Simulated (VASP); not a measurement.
# CsO (Immm) in VASP: single point with PBE0

Aim: the single point of CsO with PBE0.

Program: VASP 6.6.1. These are calculated values, not measurements. Logs are shortened: lines on timing, memory, paths and dates and some standing lists are left out, and cuts for length are marked.

### Step 1. The cell of the first run

It takes space group Immm (No. 71, orthorhombic). The conventional cell has a = 4.319 Å, b = 6.453 Å, c = 7.547 Å, α = 90.00°, β = 90.00°, γ = 90.00°. Within 3.9 Å of Cs (site symmetry mm2) lie 6 O at 2.94 to 3.13 Å and 6 Cs at 3.71 to 3.88 Å. Within 2.0 Å of O (site symmetry m2m) lie 1 O at 1.49 Å.

### Step 2. Single point, PBE0

POSCAR

```
CsO
1.0
   -2.1597477100      3.2263913200      3.7735680200
    2.1597477100     -3.2263913200      3.7735680200
    2.1597477100      3.2263913200     -3.7735680200
Cs O
2 2
Direct
    0.7457778200      0.7457778200      0.0000000000
    0.2542221800      0.2542221800      0.0000000000
    0.6158319700      0.0000000000      0.6158319700
    0.3841680300      0.0000000000      0.3841680300
```

INCAR.step1

```
SYSTEM = CsO
PREC     = Accurate       ! precision mode
ENCUT    = 520            ! plane-wave cutoff, eV
EDIFF    = 1E-5           ! SCF threshold, eV
ISMEAR   = -1             ! smearing method
SIGMA    = 0.02           ! smearing width, eV
LREAL    = .False.        ! projectors in reciprocal space
LASPH    = .True.         ! aspherical terms in the spheres
NELM     = 100            ! most SCF steps
ALGO     = Normal         ! electronic algorithm
ISIF     = 2              ! what is computed and relaxed
LWAVE    = .True.         ! write WAVECAR
NBANDS   = 23             ! bands
GGA      = PE             ! functional
KPAR     = 4
```

INCAR.step2

```
SYSTEM = CsO
PREC     = Accurate       ! precision mode
ENCUT    = 520            ! plane-wave cutoff, eV
EDIFF    = 1E-7           ! SCF threshold, eV
ISMEAR   = -1             ! smearing method
SIGMA    = 0.02           ! smearing width, eV
LREAL    = .False.        ! projectors in reciprocal space
LASPH    = .True.         ! aspherical terms in the spheres
NELM     = 100            ! most SCF steps
ALGO     = Normal         ! electronic algorithm
ISIF     = 2              ! what is computed and relaxed
LWAVE    = .False.        ! write WAVECAR
LCHARG   = .True.         ! write CHGCAR
GGA      = PE             ! functional
LHFCALC  = .True.         ! exact exchange
AEXX     = 0.25           ! exact-exchange fraction
PRECFOCK = Normal       
LVHAR    = .True.       
NBANDS   = 23             ! bands
ISTART   = 1            
KPAR     = 4
```

KPOINTS

```
Automatic mesh
0
Gamma
  4 4 4
  0 0 0
```

Potentials or basis: VASP PAW PBE potentials, release 64 (Cs_sv, O).

On the command line:

```console
$ cat potpaw_PBE.64/Cs_sv/POTCAR potpaw_PBE.64/O/POTCAR > POTCAR
$ cp INCAR.step1 INCAR
$ mpirun -np 4 vasp_std > vasp.out
$ cp INCAR.step2 INCAR
$ mpirun -np 4 vasp_std > vasp.out
```

OUTCAR:

```text
SYSTEM = CsO
   PREC = Accurate
   ENCUT = 520
   EDIFF = 1E-7
   ISMEAR = -1
   LREAL = .False.
   LASPH = .True.
   NELM = 100
   ISIF = 2
   GGA = PE
   LHFCALC = .True.
   AEXX = 0.25
   PRECFOCK = Normal
   ISTART = 1

 ion  position               nearest neighbor table
   1  0.746  0.746  0.000-
   2  0.254  0.254  0.000-
   3  0.616  0.000  0.616-   4 1.49
   4  0.384  0.000  0.384-   3 1.49

  LATTYP: Found a body centered orthorhombic cell.
 ALAT       =     4.3194954200
 B/A-ratio  =     1.4938741711
 C/A-ratio  =     1.7472263091

  Lattice vectors:

 A1 = (  -2.1597477100,   3.2263913200,   3.7735680200)
 A2 = (   2.1597477100,  -3.2263913200,   3.7735680200)
 A3 = (   2.1597477100,   3.2263913200,  -3.7735680200)

Analysis of symmetry for initial positions (statically):
=====================================================================
 Subroutine PRICEL returns:
 Original cell was already a primitive cell.

 Routine SETGRP: Setting up the symmetry group for a
 body centered orthorhombic supercell.

 Subroutine GETGRP returns: Found  8 space group operations
 (whereof  8 operations were pure point group operations)
 out of a pool of  8 trial point group operations.

The static configuration has the point symmetry D_2h.

Analysis of symmetry for dynamics (positions and initial velocities):
=====================================================================
 Subroutine PRICEL returns:
 Original cell was already a primitive cell.

 Routine SETGRP: Setting up the symmetry group for a
 body centered orthorhombic supercell.

 Subroutine GETGRP returns: Found  8 space group operations
 (whereof  8 operations were pure point group operations)
 out of a pool of  8 trial point group operations.

The dynamic configuration has the point symmetry D_2h.

 Subroutine INISYM returns: Found  8 space group operations
 (whereof  8 operations are pure point group operations),
 and found     1 'primitive' translations

----------------------------------------------------------------------------------------

                                     Primitive cell

  volume of cell :     105.1798

  direct lattice vectors                    reciprocal lattice vectors
    -2.159747710  3.226391320  3.773568020     0.000000000  0.154971902  0.132500593
     2.159747710 -3.226391320  3.773568020     0.231508522  0.000000000  0.132500593
     2.159747710  3.226391320 -3.773568020     0.231508522  0.154971902  0.000000000

  length of vectors
     5.414233715  5.414233715  5.414233715     0.203893839  0.266744452  0.278590176

  position of ions in fractional coordinates (direct lattice)
     0.745777820  0.745777820  0.000000000
     0.254222180  0.254222180  0.000000000
     0.615831970  0.000000000  0.615831970
     0.384168030  0.000000000  0.384168030

  ion indices of the primitive-cell ions
   primitive index   ion index
                 1           1
                 2           2
                 3           3
                 4           4

----------------------------------------------------------------------------------------

 KPOINTS: Automatic mesh

Automatic generation of k-mesh.
 Grid dimensions read from file:
 generate k-points for:    4    4    4

 Generating k-lattice:

  Cartesian coordinates                     Fractional coordinates (reciprocal lattice)
     0.000000000  0.038742976  0.033125148     0.250000000  0.000000000  0.000000000
     0.057877130  0.000000000  0.033125148     0.000000000  0.250000000  0.000000000
     0.057877130  0.038742976  0.000000000     0.000000000  0.000000000  0.250000000

  Length of vectors
     0.050973460  0.066686113  0.069647544

  Shift w.r.t. Gamma in fractional coordinates (k-lattice)
     0.000000000  0.000000000  0.000000000

 Subroutine IBZKPT returns following result:
 ===========================================

 Found     18 irreducible k-points:

 Following reciprocal coordinates:
            Coordinates               Weight
  0.000000  0.000000  0.000000      1.000000
  0.250000  0.000000  0.000000      4.000000
  0.500000  0.000000  0.000000      2.000000
  0.000000  0.250000  0.000000      4.000000
  0.250000  0.250000  0.000000      8.000000
  0.500000  0.250000  0.000000      8.000000
[... 10 lines left out ...]
 -0.250000 -0.250000  0.250000      2.000000
  0.500000  0.500000  0.500000      1.000000
   k-points           NKPTS =     18   k-points in BZ     NKDIM =     64   number of bands    NBANDS=     23
   number of dos      NEDOS =    301   number of ions     NIONS =      4
   total plane-waves  NPLWV =  64000
   dimension x,y,z NGX =    40 NGY =   40 NGZ =   40
   dimension x,y,z NGXF=    80 NGYF=   80 NGZF=   80
   ions per type =               2   2
   NGX,Y,Z   is equivalent  to a cutoff of  12.28, 12.28, 12.28 a.u.
   NGXF,Y,Z  is equivalent  to a cutoff of  24.56, 24.56, 24.56 a.u.
 SYSTEM =  CsO
   PREC   = accura    normal or accurate (medium, high low for compatibility)
   ISTART =      1    job   : 0-new  1-cont  2-samecut
   ICHARG =      0    charge: 1-file 2-atom 10-const
   ISPIN  =      1    spin polarized calculation?
   LNONCOLLINEAR =      F non collinear calculations
   LSORBIT =      F    spin-orbit coupling
   LASPH  =      T    aspherical Exc in radial PAW
   ENCUT  =  520.0 eV  38.22 Ry    6.18 a.u.  10.07 10.07 10.07*2*pi/ulx,y,z
   NELM   =    100;   NELMIN=  2; NELMDL=  0     # of ELM steps
   EDIFF  = 0.1E-06   stopping-criterion for ELM
   LREAL  =      F    real-space projection
   EDIFFG = 0.1E-05   stopping-criterion for IOM
   NSW    =      0    number of steps for IOM
   IBRION =     -1    ionic relax: 0-MD 1-quasi-New 2-CG
   NFREE  =      0    steps in history (QN), initial steepest desc. (CG)
   ISIF   =      2    stress and relaxation
   ISYM   =      3    0-nonsym 1-usesym 2-fastsym
   POTIM  = 0.5000    time-step for ionic-motion
   TEBEG  =    0.0;   TEEND  =   0.0 temperature during run
   PSTRESS=    0.0 pullay stress
   NELECT =      30.0000    total number of electrons
   NUPDOWN=      -1.0000    fix difference up-down
   EMIN   =  10.00;   EMAX   =-10.00  energy-range for DOS
   EFERMI =   0.00;   METHOD = LEGACY
   ISMEAR =    -1;   SIGMA  =   0.02  broadening in eV -4-tet -1-fermi 0-gaus
   EFERMI_NEDOS =   21; number of points for ismear=-14 and -15
   IALGO  =     38    algorithm
   IMIX   =      1    mixing-type and parameters
     AMIX     =   0.40;   BMIX     =  1.00
     AMIX_MAG =   1.60;   BMIX_MAG =  1.00
  volume/ion in A,a.u.               =      26.29       177.45
  Fermi-wavevector in a.u.,A,eV,Ry     =   1.077634  2.036432 15.800370  1.161294
  Thomas-Fermi vector in A             =   2.213551
   LORBIT       =      0    0 simple, 1 ext, 2 COOP (PROOUT), +10 PAW based schemes
   GGA     = PE    functional components
   LHFCALC =     T    Hartree Fock is set to
   PRECFOCK=normal    Normal, Fast or Accurate (Low or Medium for compatibility)
   ENCUT4O =  -1.0   cutoff for four orbital integrals eV
   NKREDX  =     1    reduce k-point grid by
   NKREDY  =     1    reduce k-point grid by
   NKREDZ  =     1    reduce k-point grid by
   AEXX    =    0.2500 exact exchange contribution
   HFSCREEN=    0.0000 screening length (either q_TF or 0.3 A-1)
   HFSCREENC=   0.0000 screening length for correlation (either q_TF or 0.3 A-1)
   ENCUTFOCK=  -1.0 apply spherical cutoff to Coloumb kernel
   IVDW    =     0    specifies the selected vdW correction
   LEPSILON=     F    determine dielectric tensor
   LRPA    =     F    only Hartree local field effects (RPA)
 non-spin polarized calculation
  energy-cutoff  :      520.00
  volume of cell :      105.18
 maximum number of plane-waves:      2846
  NGX = 32; NGY = 32; NGZ = 32

 number of electron      30.0000004 magnetization

 Free energy of the ion-electron system (eV)
  ---------------------------------------------------
  ext. energy  EPLUGINS =         0.00000000
  ---------------------------------------------------
  free energy    TOTEN  =       -21.30880109 eV

  energy without entropy =      -21.30880109  energy(sigma->0) =      -21.30880109

 E-fermi :   1.5196     XC(G=0):  -6.6936

 val. band max:        1.0586820972   @ k =   0.0000   0.0000   0.0000
 cond. band min:       5.0263905029   @ k =   0.0000   0.0000   0.0000
 fundamental gap:      3.9677084056
 Fermi energy:         1.5195625395

 k-point     1 :       0.0000    0.0000    0.0000
  band No.  band energies     occupation
      1     -22.5194      2.00000
      2     -21.7377      2.00000
      3     -20.6772      2.00000
      4     -14.5749      2.00000
      5      -8.6721      2.00000
      6      -8.4032      2.00000
[... 15 lines left out ...]
     22       9.8578      0.00000
     23       9.9664      0.00000

 k-point     2 :       0.2500    0.0000    0.0000
  band No.  band energies     occupation
      1     -22.4137      2.00000
      2     -21.8248      2.00000
      3     -20.7218      2.00000
      4     -14.5885      2.00000
      5      -8.4640      2.00000
      6      -8.1955      2.00000
[... 15 lines left out ...]
     22       9.5177      0.00000
     23      10.2430      0.00000

 k-point     3 :       0.5000    0.0000    0.0000
  band No.  band energies     occupation
      1     -22.2430      2.00000
      2     -21.9779      2.00000
      3     -20.7656      2.00000
      4     -14.5988      2.00000
      5      -8.0404      2.00000
      6      -8.0097      2.00000
[... 15 lines left out ...]
     22       9.5924      0.00000
     23       9.7786      0.00000

 k-point     4 :       0.0000    0.2500    0.0000
  band No.  band energies     occupation
      1     -22.3176      2.00000
      2     -21.7873      2.00000
      3     -20.8298      2.00000
      4     -14.5846      2.00000
      5      -8.4754      2.00000
      6      -8.4102      2.00000
[... 15 lines left out ...]
     22       9.7459      0.00000
     23      10.6980      0.00000

 k-point     5 :       0.2500    0.2500    0.0000
  band No.  band energies     occupation
      1     -22.1634      2.00000
      2     -21.9003      2.00000
      3     -20.8970      2.00000
      4     -14.5973      2.00000
      5      -8.5625      2.00000
      6      -8.2264      2.00000
[... 278 lines left out ...]
 k-point    16 :       0.5000   -0.2500    0.2500
  band No.  band energies     occupation
      1     -22.1804      2.00000
      2     -21.9856      2.00000
      3     -20.8302      2.00000
      4     -14.6486      2.00000
      5      -8.4686      2.00000
      6      -8.3254      2.00000
[... 15 lines left out ...]
     22       9.6518      0.00000
     23       9.7836      0.00000

 k-point    17 :      -0.2500   -0.2500    0.2500
  band No.  band energies     occupation
      1     -22.3358      2.00000
      2     -21.8738      2.00000
      3     -20.7609      2.00000
      4     -14.6378      2.00000
      5      -8.5635      2.00000
      6      -8.1306      2.00000
[... 15 lines left out ...]
     22       9.3586      0.00000
     23       9.7713      0.00000

 k-point    18 :       0.5000    0.5000    0.5000
  band No.  band energies     occupation
      1     -22.0832      2.00000
      2     -22.0242      2.00000
      3     -20.8982      2.00000
      4     -14.6987      2.00000
      5      -8.6606      2.00000
      6      -8.4556      2.00000
[... 15 lines left out ...]
     22       9.9487      0.00000
     23      10.2830      0.00000

------------------------ aborting loop because EDIFF is reached ----------------------------------------

  FORCE on cell =-STRESS in cart. coord.  units (eV):
  Direction    XX          YY          ZZ          XY          YZ          ZX
  --------------------------------------------------------------------------------------
  -------------------------------------------------------------------------------------
  Total        0.1737862     -0.0978145      0.0647580      0.0000000      0.0000000      0.0000000
  in kB        2.6472421     -1.4899835      0.9864420      0.0000000      0.0000000      0.0000000
  external PRESSURE =       0.7145669 kB  Pullay stress =       0.0000000 kB

 VOLUME and BASIS-vectors are now :
 -----------------------------------------------------------------------------
  energy-cutoff  :      520.00
  volume of cell :      105.18
      direct lattice vectors                 reciprocal lattice vectors
    -2.159747710  3.226391320  3.773568020     0.000000000  0.154971902  0.132500593
     2.159747710 -3.226391320  3.773568020     0.231508522  0.000000000  0.132500593
     2.159747710  3.226391320 -3.773568020     0.231508522  0.154971902  0.000000000

 POSITION                                       TOTAL-FORCE (eV/Angst)
 -----------------------------------------------------------------------------------
      0.00000      0.00000      5.62849         0.000000      0.000000     -0.049860
      0.00000      0.00000      1.91865         0.000000     -0.000000      0.049860
      0.00000      3.97383      0.00000        -0.000000     -0.215843     -0.000000
      0.00000      2.47895      0.00000         0.000000      0.215843     -0.000000
 -----------------------------------------------------------------------------------
    total drift:                               -0.000000     -0.000000     -0.000000

  FREE ENERGIE OF THE ION-ELECTRON SYSTEM (eV)
  ---------------------------------------------------
  free  energy   TOTEN  =       -21.3088010935 eV

  energy  without entropy=      -21.3088010935  energy(sigma->0) =      -21.30880109
```

It took 40 min on 4 MPI ranks of Intel Xeon Platinum 8259CL at 2.50GHz (Skylake/Cascade Lake), shared host; peak memory 0.3 GiB.

What came out:

```yaml
Free_energy: -21.3088 eV
Pressure: 0.1 GPa
Largest_force: 0.216 eV/Å
Band_gap_on_the_k_mesh: 3.97 eV
```

Forces on the atoms (eV/Å):
```
Cs   0.000  0.000 -0.050
Cs   0.000  0.000  0.050
O    0.000 -0.216  0.000
O    0.000  0.216  0.000
```

Stress tensor (GPa, compression positive):
```
 0.26  0.00  0.00
 0.00 -0.15  0.00
 0.00  0.00  0.10
```

Caveat: the PAW data sets were made with another functional, which shifts forces and pressure a little; spin-orbit coupling is left out, which moves the levels of the heavy elements. A k mesh can miss the band edges.
